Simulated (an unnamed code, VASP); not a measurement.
# Cs3AlTe3 (P2_1/c): VASP beside the unnamed code, part 2 of 3

Wanted: the spread between two codes on one cell, functional and k mesh. Of the first pair: The structure shown is the start of the unnamed-code relaxation below; VASP solves that cell, so the two are compared at the walk's first step.

VASP 6.6.1 and the unnamed code.

So far: Set-up; the unnamed code: relaxation, PBEsol.

## 3. VASP: single point, PBEsol, start cell, pair 1

Level of this step: PBEsol; plane waves and PAW (Cs_sv, Al, Te) (VASP).

The same cell, functional, mesh and smearing now go to VASP, with its own data sets.

Lines of VASP's logs that name or quote its potential files are left out.

INCAR

```
SYSTEM = Cs3AlTe3
PREC = Accurate
ENCUT = 400
EDIFF = 1E-06
NELM = 120
ISMEAR = -1
SIGMA = 0.01
LREAL = .FALSE.
ALGO = Normal
GGA = PS
NBANDS = 116
LORBIT = 11
LWAVE = .FALSE.
LCHARG = .FALSE.
ISIF = 2
LASPH = .TRUE.
GGA_COMPAT = .FALSE.
EFERMI = MIDGAP
KPAR = 4
```

POSCAR

```
Cs3AlTe3
1.0
    9.2102930000      0.0000000000      0.0000000000
    0.0000000000     14.6156290000      0.0000000000
   -7.1669540000      0.0000000000      9.6892490000
Cs Al Te
12 4 12
Direct
    0.3528135177      0.5805998154      0.1119912131
    0.6471864421      0.0805998154      0.3880087353
    0.6471864421      0.4194001846      0.8880087353
    0.3528135177      0.9194001846      0.6119912131
    0.1251221159      0.3104232120      0.9117587958
    0.8748778439      0.8104232120      0.5882411526
    0.8748778439      0.6895767880      0.0882411526
    0.1251221159      0.1895767880      0.4117587958
    0.3758354933      0.8752863972      0.0147161560
    0.6241644665      0.3752863972      0.4852837924
    0.6241644665      0.1247136028      0.9852837924
    0.3758354933      0.6247136028      0.5147161560
    0.0671964811      0.5589413394      0.6586614453
    0.9328034787      0.0589413394      0.8413385031
    0.9328034787      0.4410586606      0.3413385031
    0.0671964811      0.9410586606      0.1586614453
    0.1414561677      0.1068733169      0.1110516408
    0.8585437921      0.6068733169      0.3889483076
    0.8585437921      0.8931266831      0.8889483076
    0.1414561677      0.3931266831      0.6110516408
    0.3503943265      0.8346827906      0.3062224430
    0.6496056333      0.3346827906      0.1937775054
    0.6496056333      0.1653172094      0.6937775054
    0.3503943265      0.6653172094      0.8062224430
    0.1135679930      0.0578062532      0.7383324549
    0.8864319668      0.5578062532      0.7616674935
    0.8864319668      0.9421937468      0.2616674935
    0.1135679930      0.4421937468      0.2383324549
```

KPOINTS

```
Automatic mesh
0
Gamma
4 2 3
0 0 0
```

Potentials, in the order of the species: Cs_sv, Al and Te (PBE family, release 64).

On the command line:

```console
$ mpirun -np 4 vasp_std
```

Numbers of over 12 decimals in the logs are rounded to 6 here.

Log:

```text
[banner, memory and clock lines left out]
running    4 mpi-ranks, on    1 nodes
 distrk:  each k-point on    1 cores,    4 groups
 distr:  one band on    1 cores,    1 groups

 POSCAR found type information on POSCAR CsAlTe
 POSCAR found :  3 types and      28 ions
|                                                                             |
|               ----> ADVICE to this user running VASP <----                  |
|                                                                             |
|     You have a (more or less) 'large supercell' and for larger cells it     |
|     might be more efficient to use real-space projection operators.         |
|     Therefore, try LREAL= Auto in the INCAR file.                           |
|     Mind: For very accurate calculation, you might also keep the            |
|     reciprocal projection scheme (i.e. LREAL=.FALSE.).                      |
|                                                                             |

|                                                                             |
|               ----> ADVICE to this user running VASP <----                  |
|                                                                             |
|     You enforced a specific xc type in the INCAR file but a different       |
|     [... a line on the potential file left out ...]
|     I HOPE YOU KNOW WHAT YOU ARE DOING!                                     |
|                                                                             |

 LDA part: xc-table for (Slater+PW92), standard interpolation
 POSCAR, INCAR and KPOINTS ok, starting setup
 FFT: planning ... GRIDC
 FFT: planning ... GRID_SOFT
 FFT: planning ... GRID
 WAVECAR not read
 entering main loop
       N       E                     dE             d eps       ncg     rms          rms(c)
DAV:   1     0.115820912366E+04    0.11582E+04   -0.61512E+04  3248   0.107E+03
DAV:   2     0.399064170286E+02   -0.11183E+04   -0.10910E+04  4352   0.201E+02
DAV:   3    -0.973675477801E+02   -0.13727E+03   -0.13689E+03  3744   0.774E+01
DAV:   4    -0.100539443141E+03   -0.31719E+01   -0.31667E+01  3840   0.142E+01
DAV:   5    -0.100602405959E+03   -0.62963E-01   -0.62917E-01  4072   0.196E+00    0.124E+01
DAV:   6    -0.973450187137E+02    0.32574E+01   -0.49695E+00  3664   0.341E+00    0.775E+00
DAV:   7    -0.965741053384E+02    0.77091E+00   -0.56312E+00  3696   0.365E+00    0.248E+00
DAV:   8    -0.966102172840E+02   -0.36112E-01   -0.60690E-01  3696   0.158E+00    0.181E+00
DAV:   9    -0.966284007970E+02   -0.18184E-01   -0.70310E-02  3704   0.601E-01    0.526E-01
DAV:  10    -0.966295636051E+02   -0.11628E-02   -0.13076E-02  3688   0.233E-01    0.268E-01
DAV:  11    -0.966343781347E+02   -0.48145E-02   -0.91082E-03  3616   0.195E-01    0.129E-01
DAV:  12    -0.966345993092E+02   -0.22117E-03   -0.14379E-03  3776   0.761E-02    0.953E-02
DAV:  13    -0.966347130728E+02   -0.11376E-03   -0.35652E-04  3680   0.372E-02    0.432E-02
DAV:  14    -0.966347323083E+02   -0.19235E-04   -0.53083E-05  4256   0.139E-02    0.311E-02
DAV:  15    -0.966347349325E+02   -0.26242E-05   -0.73037E-06  3032   0.587E-03    0.261E-02
DAV:  16    -0.966347344054E+02    0.52702E-06   -0.10809E-05  3520   0.625E-03    0.492E-03
DAV:  17    -0.966347347775E+02   -0.37206E-06   -0.29850E-06  3168   0.333E-03
   1 F= -.96634735E+02 E0= -.96634735E+02  d E =0.000000E+00
```

From OUTCAR (step 3):

```text
ion  position               nearest neighbor table
   1  0.353  0.581  0.112-
   2  0.647  0.081  0.388-
   3  0.647  0.419  0.888-
   4  0.353  0.919  0.612-
   5  0.125  0.310  0.912-
   6  0.875  0.810  0.588-
   7  0.875  0.690  0.088-
   8  0.125  0.190  0.412-
   9  0.376  0.875  0.015-
  10  0.624  0.375  0.485-
  11  0.624  0.125  0.985-
  12  0.376  0.625  0.515-
  13  0.067  0.559  0.659-  26 2.60  24 2.62  20 2.67  18 2.71
  14  0.933  0.059  0.841-  25 2.60  23 2.62  19 2.67  17 2.71
  15  0.933  0.441  0.341-  28 2.60  22 2.62  18 2.67  20 2.71
  16  0.067  0.941  0.159-  27 2.60  21 2.62  17 2.67  19 2.71
  17  0.141  0.107  0.111-  16 2.67  14 2.71
  18  0.859  0.607  0.389-  15 2.67  13 2.71
  19  0.859  0.893  0.889-  14 2.67  16 2.71
  20  0.141  0.393  0.611-  13 2.67  15 2.71
  21  0.350  0.835  0.306-  16 2.62
  22  0.650  0.335  0.194-  15 2.62
  23  0.650  0.165  0.694-  14 2.62
  24  0.350  0.665  0.806-  13 2.62
  25  0.114  0.058  0.738-  14 2.60
  26  0.886  0.558  0.762-  13 2.60
  27  0.886  0.942  0.262-  16 2.60
  28  0.114  0.442  0.238-  15 2.60

  LATTYP: Found a simple monoclinic cell.
 ALAT       =     9.2102930000
 B/A-ratio  =     1.5868799179
 C/A-ratio  =     1.0751408633
 COS(beta)  =    -0.2063486393

 Subroutine GETGRP returns: Found  4 space group operations
 (whereof  2 operations were pure point group operations)

The static configuration has the point symmetry S_2 .
 The point group associated with its full space group is C_2h.

 Found     14 irreducible k-points:

   k-points           NKPTS =     14   k-points in BZ     NKDIM =     14   number of bands    NBANDS=    116

   dimension x,y,z NGX =    60 NGY =   96 NGZ =   80
   dimension x,y,z NGXF=   120 NGYF=  192 NGZF=  160

   ENCUT  =  400.0 eV  29.40 Ry    5.42 a.u.  15.02 23.83 19.65*2*pi/ulx,y,z

   NELECT =     192.0000    total number of electrons

 k-points in reciprocal lattice and weights: Automatic mesh
   0.00000000  0.00000000  0.00000000       0.042
   0.25000000  0.00000000  0.00000000       0.083
   0.50000000  0.00000000  0.00000000       0.042
   0.00000000  0.50000000  0.00000000       0.042
   0.25000000  0.50000000  0.00000000       0.083
   0.50000000  0.50000000  0.00000000       0.042
   0.00000000  0.00000000  0.33333333       0.083
   0.25000000  0.00000000  0.33333333       0.083
   0.50000000  0.00000000  0.33333333       0.083
[...]
0.50000000  0.50000000  0.33333333       0.083
  -0.25000000  0.50000000  0.33333333       0.083

 average (electrostatic) potential at core
       1 -49.3608       2 -49.3608       3 -49.3607       4 -49.3607       5 -49.3872
       6 -49.3872       7 -49.3872       8 -49.3872       9 -49.2028      10 -49.2028
      11 -49.2028      12 -49.2028      13 -78.3480      14 -78.3480      15 -78.3480
      16 -78.3480      17 -91.2682      18 -91.2682      19 -91.2682      20 -91.2682
      21 -90.8358      22 -90.8358      23 -90.8358      24 -90.8358      25 -90.7790
      26 -90.7790      27 -90.7790      28 -90.7790

 E-fermi :   2.5397

 k-point     1 :       0.0000    0.0000    0.0000
  band No.  band energies     occupation
    ...
     92       1.2604      2.00000
     93       1.3027      2.00000
     94       1.3525      2.00000
     95       1.3680      2.00000
     96       1.4016      2.00000
     97       3.6001      0.00000
     98       3.7249      0.00000
     99       4.1685      0.00000
    100       4.2700      0.00000
    101       4.4740      0.00000
    ...

 k-point     2 :       0.2500    0.0000    0.0000
  band No.  band energies     occupation
    ...
     92       1.2880      2.00000
     93       1.3131      2.00000
     94       1.3151      2.00000
     95       1.3840      2.00000
     96       1.4038      2.00000
     97       3.8520      0.00000
     98       4.0920      0.00000
     99       4.2581      0.00000
    100       4.4619      0.00000
    101       4.4749      0.00000
    ...

 k-point     3 :       0.5000    0.0000    0.0000
  band No.  band energies     occupation
    ...
     92       1.3034      2.00000
     93       1.3397      2.00000
     94       1.3643      2.00000
     95       1.4266      2.00000
     96       1.4793      2.00000
     97       4.0854      0.00000
     98       4.1549      0.00000
     99       4.3795      0.00000
    100       4.5010      0.00000
    101       4.5028      0.00000
    ...

  Total       -4.8691335     -4.6633012     -5.7478999      0.0000000      0.0000000     -0.2894389
  in kB       -5.9811018     -5.7282633     -7.0605527      0.0000000      0.0000000     -0.3555383
  external PRESSURE =      -6.2566393 kB  Pullay stress =       0.0000000 kB

  energy-cutoff  :      400.00
  volume of cell :     1304.31
      direct lattice vectors                 reciprocal lattice vectors
     9.210293000  0.000000000  0.000000000     0.108574179  0.000000000  0.080310264
     0.000000000 14.615629000  0.000000000     0.000000000  0.068419909  0.000000000
    -7.166954000  0.000000000  9.689249000     0.000000000  0.000000000  0.103207173

 POSITION                                       TOTAL-FORCE (eV/Angst)
 -----------------------------------------------------------------------------------
      2.44688      8.48583      1.08511         0.016974     -0.025557     -0.023840
      3.17994      1.17802      3.75951        -0.016974     -0.025557      0.023840
     -0.40354      6.12980      8.60414        -0.016974      0.025557      0.023840
     -1.13660     13.43761      5.92974         0.016974      0.025557     -0.023840
     -5.38212      4.53703      8.83426         0.006927     -0.044950     -0.021393
      3.84198     11.84484      5.69961        -0.006927     -0.044950      0.021393
      7.42546     10.07860      0.85499        -0.006927      0.044950      0.021393
     -1.79865      2.77078      3.98963         0.006927      0.044950     -0.021393
      3.35608     12.79286      0.14259        -0.053224      0.013480      0.004873
      2.27073      5.48505      4.70204         0.053224      0.013480     -0.004873
     -1.31275      1.82277      9.54666         0.053224     -0.013480     -0.004873
     -0.22739      9.13058      4.98721        -0.053224     -0.013480      0.004873
     -4.10170      8.16928      6.38193         0.024679     -0.012076     -0.037687
      2.56156      0.86146      8.15194        -0.024679     -0.012076      0.037687
      6.14504      6.44635      3.30731        -0.024679      0.012076      0.037687
     -0.51822     13.75416      1.53731         0.024679      0.012076     -0.037687
      0.50695      1.56202      1.07601        -0.002075      0.026987      0.028831
      5.11987      8.86984      3.76862         0.002075      0.026987     -0.028831
      1.53639     13.05361      8.61324         0.002075     -0.026987     -0.028831
     -3.07653      5.74579      5.92063        -0.002075     -0.026987      0.028831
      1.03255     12.19941      2.96707         0.013133     -0.021551      0.015301
      4.59426      4.89160      1.87756        -0.013133     -0.021551     -0.015301
      1.01079      2.41621      6.72218        -0.013133      0.021551     -0.015301
     -2.55092      9.72403      7.81169         0.013133      0.021551      0.015301
     -4.24560      0.84487      7.15389         0.053844     -0.060470     -0.018421
      2.70546      8.15269      7.37999        -0.053844     -0.060470      0.018421
      6.28894     13.77075      2.53536        -0.053844      0.060470      0.018421
     -0.66212      6.46294      2.30926         0.053844      0.060470     -0.018421
 -----------------------------------------------------------------------------------
    total drift:                                0.000002      0.000122      0.001349

  FREE ENERGIE OF THE ION-ELECTRON SYSTEM (eV)
  ---------------------------------------------------
  free  energy   TOTEN  =       -96.6347347775 eV

  energy  without entropy=      -96.6347347775  energy(sigma->0) =      -96.63473478

 total charge
# of ion       s       p       d       tot
------------------------------------------
    1        1.854   4.684   0.034   6.572
    2        1.854   4.684   0.034   6.572
    3        1.854   4.684   0.034   6.572
    4        1.854   4.684   0.034   6.572
    5        1.853   4.684   0.032   6.569
    6        1.853   4.684   0.032   6.569
    7        1.853   4.684   0.032   6.569
    8        1.853   4.684   0.032   6.569
    9        1.856   4.681   0.040   6.576
   10        1.856   4.681   0.040   6.576
   11        1.856   4.681   0.040   6.576
   12        1.856   4.681   0.040   6.576
   13        0.395   0.327   0.000   0.722
   14        0.395   0.327   0.000   0.722
   15        0.395   0.327   0.000   0.722
   16        0.395   0.327   0.000   0.722
   17        1.355   2.089   0.015   3.459
   18        1.355   2.089   0.015   3.459
   19        1.355   2.089   0.015   3.459
   20        1.355   2.089   0.015   3.459
   21        1.348   2.082   0.008   3.438
   22        1.348   2.082   0.008   3.438
   23        1.348   2.082   0.008   3.438
   24        1.348   2.082   0.008   3.438
   25        1.349   2.081   0.009   3.439
   26        1.349   2.081   0.009   3.439
   27        1.349   2.081   0.009   3.439
   28        1.349   2.081   0.009   3.439
--------------------------------------------------
tot         40.042  82.513   0.548 123.103

[... 3 further parts left out ...]
```

The PAW data sets were made with PBE, which is usual practice but a small mismatch for other functionals.

## 4. Side by side

Known differences besides the potentials themselves: the data sets hold 312 valence electrons in the unnamed code (on its default PAW (the set named soft_2) files) and 192 in VASP; the cutoff is 420 eV in the unnamed code and 400 eV in VASP; the unnamed code makes its cores anew for this functional, VASP keeps those of its PBE data sets. Total energies have different zeros and are not compared.

Forces on 7 of the 28 atoms, those with the largest forces and the largest differences (eV/Å; atoms numbered as in POSCAR):

```
atom        unnamed x, y, z           VASP x, y, z
Cs10   0.057, 0.015, -0.005   0.053, 0.013, -0.005
Cs11  0.057, -0.015, -0.005  0.053, -0.013, -0.005
Cs12  -0.057, -0.015, 0.005  -0.053, -0.013, 0.005
Te25  0.031, -0.064, -0.009  0.054, -0.060, -0.018
Te26  -0.031, -0.064, 0.009  -0.054, -0.060, 0.018
Te27   -0.031, 0.064, 0.009   -0.054, 0.060, 0.018
Te28   0.031, 0.064, -0.009   0.054, 0.060, -0.018
```

The forces differ by 9.2 meV/Å r.m.s., which is 31.1 % of the r.m.s. force of 0.030 eV/Å (both taken over all components).

## 5. The unnamed code: relaxation, PBEsol

This run makes the geometry at which the two programs are then compared. The cell compared in this pair holds 1235.53 Å³, against 1304.31 Å³ for the pair before.

The structure compared here is the end of the unnamed-code relaxation.

This is the run of step 2 again, met here at its other cell.

[end of part 2 of 3]

[Lines on the potential files, build, host, timing and source positions are cut from VASP's logs without a mark.]

[Logs are printed without paths, hosts, clocks, repeated set-up lines and the standing remarks that a program may print on its own settings, such as how far it seeks lower states.]

[Hosts, paths, dates, database ids (printed as entryN), source tags and the programs' standing remarks are cut or masked in the printed files.]

[VASP runs that did not converge can be left out without a line of their own.]
